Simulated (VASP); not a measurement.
# MgNiTe2 in VASP: single point with PBE

Aim: the single point of MgNiTe2 with PBE.

Program: VASP 6.6.1. These are calculated values, not measurements. Logs are shortened: lines on timing, memory, paths and dates and some standing lists are left out, and cuts for length are marked.

### 1 The cell of the first run

The cell holds a slab with vacuum, 4 atoms: a = 4.229 Å, b = 4.229 Å, c = 31.179 Å, α = 90.00°, β = 90.00°, γ = 60.00°.

### 2 Single point, PBE, collinear spin, ferromagnetic start

Input file INCAR:

```
SYSTEM = MgNiTe2
ALGO     = Normal         ! electronic algorithm
DIPOL    = 0.5 0.5 0.314
EDIFF    = 1E-6           ! SCF threshold, eV
ENCUT    = 520            ! plane-wave cutoff, eV
GGA      = PE             ! functional
IDIPOL   = 3            
ISIF     = 2              ! what is computed and relaxed
ISMEAR   = -1             ! smearing method
ISPIN    = 2              ! spin polarisation
LASPH    = .True.         ! aspherical terms in the spheres
LCHARG   = .True.         ! write CHGCAR
LDIPOL   = .True.       
LELF     = .True.         ! ELF
LMAXMIX  = 4              ! l up to which the mixer works
LORBIT   = 11             ! projections on sites
LREAL    = .False.        ! projectors in reciprocal space
LVACPOTAV= .True.       
LVHAR    = .True.       
LWAVE    = .False.        ! write WAVECAR
MAGMOM   = 0 0 1 0        ! initial moments
NBANDS   = 24             ! bands
NELM     = 150            ! most SCF steps
PREC     = Accurate       ! precision mode
SIGMA    = 0.05           ! smearing width, eV
```

Input file KPOINTS:

```
k-points
0
Gamma
  7 7 1
  0 0 0
```

Input file POSCAR:

```
MgNiTe2
1.0
    4.2294833076      0.0000000000      0.0000000000
    2.1147416538      3.6628399892      0.0000000000
    0.0000000000      0.0000000000     31.1794805836
Te Ni Mg
2 1 1
Direct
    0.0000000000      0.0000000000      0.2528758410
    0.6666666667      0.6666666667      0.3758736744
    0.6666666667      0.6666666667      0.2872444865
    0.0000000000      0.0000000000      0.3402849125
```

Potentials or basis: VASP PAW PBE potentials, release 64 (Te, Ni, Mg).

On the command line:

```console
cat potpaw_PBE.64/Te/POTCAR potpaw_PBE.64/Ni/POTCAR potpaw_PBE.64/Mg/POTCAR > POTCAR
mpirun -np 1 vasp_std > vasp.out
```

OUTCAR:

```text
SYSTEM = MgNiTe2
   EDIFF = 1E-6
   ENCUT = 520
   GGA = PE
   ISIF = 2
   ISMEAR = -1
   ISPIN = 2
   LASPH = .True.
   LORBIT = 11
   LREAL = .False.
   NELM = 150
   PREC = Accurate

 ion  position               nearest neighbor table
   1  0.000  0.000  0.253-   3 2.67   3 2.67   3 2.67   4 2.73
   2  0.667  0.667  0.376-   4 2.68   4 2.68   4 2.68   3 2.76
   3  0.667  0.667  0.287-   1 2.67   1 2.67   1 2.67   2 2.76   4 2.95   4 2.95   4 2.95
   4  0.000  0.000  0.340-   2 2.68   2 2.68   2 2.68   1 2.73   3 2.95   3 2.95   3 2.95

  LATTYP: Found a hexagonal cell.
 ALAT       =     4.2294833075
 C/A-ratio  =     7.3719360774

  Lattice vectors:

 A1 = (  -2.1147416538,  -3.6628399892,   0.0000000000)
 A2 = (   4.2294833076,   0.0000000000,   0.0000000000)
 A3 = (   0.0000000000,   0.0000000000,  31.1794805836)

Analysis of symmetry for initial positions (statically):
=====================================================================
 Subroutine PRICEL returns:
 Original cell was already a primitive cell.

 Routine SETGRP: Setting up the symmetry group for a
 hexagonal supercell.

 Subroutine GETGRP returns: Found  6 space group operations
 (whereof  6 operations were pure point group operations)
 out of a pool of 24 trial point group operations.

The static configuration has the point symmetry C_3v.

Analysis of symmetry for dynamics (positions and initial velocities):
=====================================================================
 Subroutine PRICEL returns:
 Original cell was already a primitive cell.

 Routine SETGRP: Setting up the symmetry group for a
 hexagonal supercell.

 Subroutine GETGRP returns: Found  6 space group operations
 (whereof  6 operations were pure point group operations)
 out of a pool of 24 trial point group operations.

The dynamic configuration has the point symmetry C_3v.

Analysis of structural, dynamic, and magnetic symmetry:
=====================================================================
 Subroutine PRICEL returns:
 Original cell was already a primitive cell.

 Routine SETGRP: Setting up the symmetry group for a
 hexagonal supercell.

 Subroutine GETGRP returns: Found  6 space group operations
 (whereof  6 operations were pure point group operations)
 out of a pool of 24 trial point group operations.

The overall configuration has the point symmetry C_3v.

 Subroutine INISYM returns: Found  6 space group operations
 (whereof  6 operations are pure point group operations),
 and found     1 'primitive' translations

----------------------------------------------------------------------------------------

                                     Primitive cell

  volume of cell :     483.0300

[... 113 lines left out ...]

 number of electron      24.0000001 magnetization       0.7296545

 dipolmoment           0.000000      0.000000      0.017277 electrons x Angstroem

 Free energy of the ion-electron system (eV)
  ---------------------------------------------------
  ext. energy  EPLUGINS =         0.00000000
  ---------------------------------------------------
  free energy    TOTEN  =       -14.31289541 eV

  energy without entropy =      -14.28802347  energy(sigma->0) =      -14.30045944

 E-fermi :  -3.0904     XC(G=0):  -2.3729

 val. band max:       -3.1335197063   @ k =  -0.4286   0.1429   0.0000
 cond. band min:      -3.0386372677   @ k =   0.4286   0.0000   0.0000
 fundamental gap:      0.0948824386
 Fermi energy:        -3.0903655084

 spin component 1

 k-point     1 :       0.0000    0.0000    0.0000
  band No.  band energies     occupation
      1     -14.4059      1.00000
      2     -13.7645      1.00000
      3      -6.9895      1.00000
      4      -5.6290      1.00000
      5      -5.5325      1.00000
      6      -5.5325      1.00000
[... 205 lines left out ...]
     23       4.8387      0.00000
     24       5.0407      0.00000
 Fermi energy:        -3.0903655084

 spin component 2

 k-point     1 :       0.0000    0.0000    0.0000
  band No.  band energies     occupation
      1     -14.3352      1.00000
      2     -13.7074      1.00000
      3      -6.8895      1.00000
      4      -5.2635      1.00000
      5      -5.2635      1.00000
      6      -5.2423      1.00000
[... 205 lines left out ...]
     23       4.8871      0.00000
     24       5.1048      0.00000

------------------------ aborting loop because EDIFF is reached ----------------------------------------

  FORCE on cell =-STRESS in cart. coord.  units (eV):
  Direction    XX          YY          ZZ          XY          YZ          ZX
  --------------------------------------------------------------------------------------
  -------------------------------------------------------------------------------------
  Total       -0.0956331     -0.0956331      0.0423361      0.0000000      0.0000000      0.0000000
  in kB       -0.3172085     -0.3172085      0.1404258      0.0000000      0.0000000      0.0000000
  external PRESSURE =      -0.1646637 kB  Pullay stress =       0.0000000 kB

 VOLUME and BASIS-vectors are now :
 -----------------------------------------------------------------------------
  energy-cutoff  :      520.00
  volume of cell :      483.03
      direct lattice vectors                 reciprocal lattice vectors
     4.229483308  0.000000000  0.000000000     0.236435500 -0.136506099  0.000000000
     2.114741654  3.662839989  0.000000000     0.000000000  0.273012199  0.000000000
     0.000000000  0.000000000 31.179480584     0.000000000  0.000000000  0.032072375

 POSITION                                       TOTAL-FORCE (eV/Angst)
 -----------------------------------------------------------------------------------
      0.00000      0.00000      7.88454        -0.000000     -0.000000      0.002651
      4.22948      2.44189     11.71955        -0.000000     -0.000000      0.026975
      4.22948      2.44189      8.95613         0.000000      0.000000     -0.014785
      0.00000      0.00000     10.60991        -0.000000     -0.000000     -0.014840
 -----------------------------------------------------------------------------------
    total drift:                               -0.000002     -0.000001      0.000873

  FREE ENERGIE OF THE ION-ELECTRON SYSTEM (eV)
  ---------------------------------------------------
  free  energy   TOTEN  =       -14.3128954105 eV

  energy  without entropy=      -14.2880234749  energy(sigma->0) =      -14.30045944

 vacuum level on the upper side and lower side of the slab         2.182         1.980

 total charge

# of ion       s       p       d       tot
------------------------------------------
    1        1.376   1.928   0.039   3.343
    2        1.365   2.092   0.022   3.480
    3        0.385   0.316   8.336   9.037
    4        0.183   0.167   0.035   0.385
--------------------------------------------------
tot          3.309   4.503   8.433  16.245

 magnetization (x)

# of ion       s       p       d       tot
------------------------------------------
    1        0.001   0.073  -0.001   0.073
    2        0.001   0.046  -0.000   0.047
    3        0.001   0.010   0.477   0.489
    4       -0.001   0.002   0.001   0.002
--------------------------------------------------
tot          0.003   0.130   0.477   0.611
```

Wall time 8.8 min (1 thread of AMD EPYC 7R13 (Zen 3), shared host); peak memory 0.81 GiB.

Results:

- Free energy: -14.3129 eV
- Largest force: 0.027 eV/Å
- Net moment: 0.73 μB per cell
- Site moments: Te +0.07, +0.05; Ni +0.49; Mg +0.00 μB
- Valence electrons inside the program's atomic spheres: Te 3.34, 3.48; Ni 9.04; Mg 0.39

Forces on the atoms (eV/Å):
```
Te   0.000  0.000  0.003
Te   0.000  0.000  0.027
Ni   0.000  0.000 -0.015
Mg   0.000  0.000 -0.015
```

Caveat: spin-orbit coupling is left out, which moves the levels of the heavy elements.
